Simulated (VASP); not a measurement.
The system is YCuF5.

```
Y Cu F
1.0
    -2.11615    3.47550    4.03327
     2.11615   -3.47550    4.03327
     2.11615    3.47550   -4.03327
Y Cu F
1 1 5
Direct
  0.50000 0.50000 0.00000
  0.00000 0.00000 0.00000
  0.50000 0.00000 0.50000
  0.77434 0.77434 0.00000
  0.22565 0.22565 0.00000
  0.18689 0.50000 0.68689
  0.81311 0.50000 0.31311
```

The cell comes from a database or a generator and needn't be the stable form of this composition.

| Property | Result |
| --- | --- |
| Program | VASP 6.6.1 |
| Task | single point |
| Functional | PBE |
| Potentials or basis | VASP PAW PBE potentials, release 64 (Y_sv, Cu, F) |
| Cutoff | 520 eV |
| k mesh | 7 × 7 × 7 |
| Occupations | fermi-dirac, width 0.05 eV |
| Spin | no spin polarisation |

On this cell: pressure -0.4 GPa; largest force 0.102 eV/Å; band gap on the k mesh none (metal or under the smearing width).

The same run follows on a disturbed copy (atoms moved at random, drawn with an rms of 0.05 Å):

```xyz
7
Lattice="-2.1161 3.4755 4.0333 2.1161 -3.4755 4.0333 2.1161 3.4755 -4.0333" Properties=species:S:1:pos:R:3 pbc="T T T"
Y     0.0078    0.0061    4.0654
Cu    0.0238   -0.0535    0.0517
F    -0.0164    3.4526   -0.0388
F    -0.0164    0.0611    6.2538
F    -0.0605    0.0056    1.8344
F     2.1487    1.3218    0.0219
F     0.0261    2.1596    4.0361
```

**Question.** What changes?

**Answer.** The energy (extrapolated to zero smearing) moves by +7.7 meV/atom; pressure 0.1 GPa; largest force 1.157 eV/Å; band gap on the k mesh none (metal or under the smearing width).

Forces on the atoms (eV/Å):
```
Y   -0.347 -0.262 -0.044
Cu  -0.098  0.243 -1.127
F    0.384  0.053 -0.002
F    0.084 -0.136  0.531
F    0.103 -0.061  0.577
F   -0.061 -0.216  0.051
F   -0.065  0.379  0.014
```

Stress tensor (GPa, compression positive):
```
-0.47  0.05 -0.10
 0.05  0.61  0.05
-0.10  0.05  0.02
```

Caveats: an odd number of electrons without spin polarisation forces a metal; a magnetic or distorted state may lie lower; the run has no spin polarisation; semilocal functionals often make such compounds metallic where correlation or magnetic order opens a gap, which also shifts bond lengths.

Of two timed runs behind this (PBE single point; inputs of 7 atoms), the shorter took 7.8 min of wall time and the longer 14 min, on one MPI rank of Intel Xeon Platinum 8488C (Sapphire Rapids). Launch command: `mpirun -np 1 vasp_std > vasp.out`. The hosts were shared with other jobs.
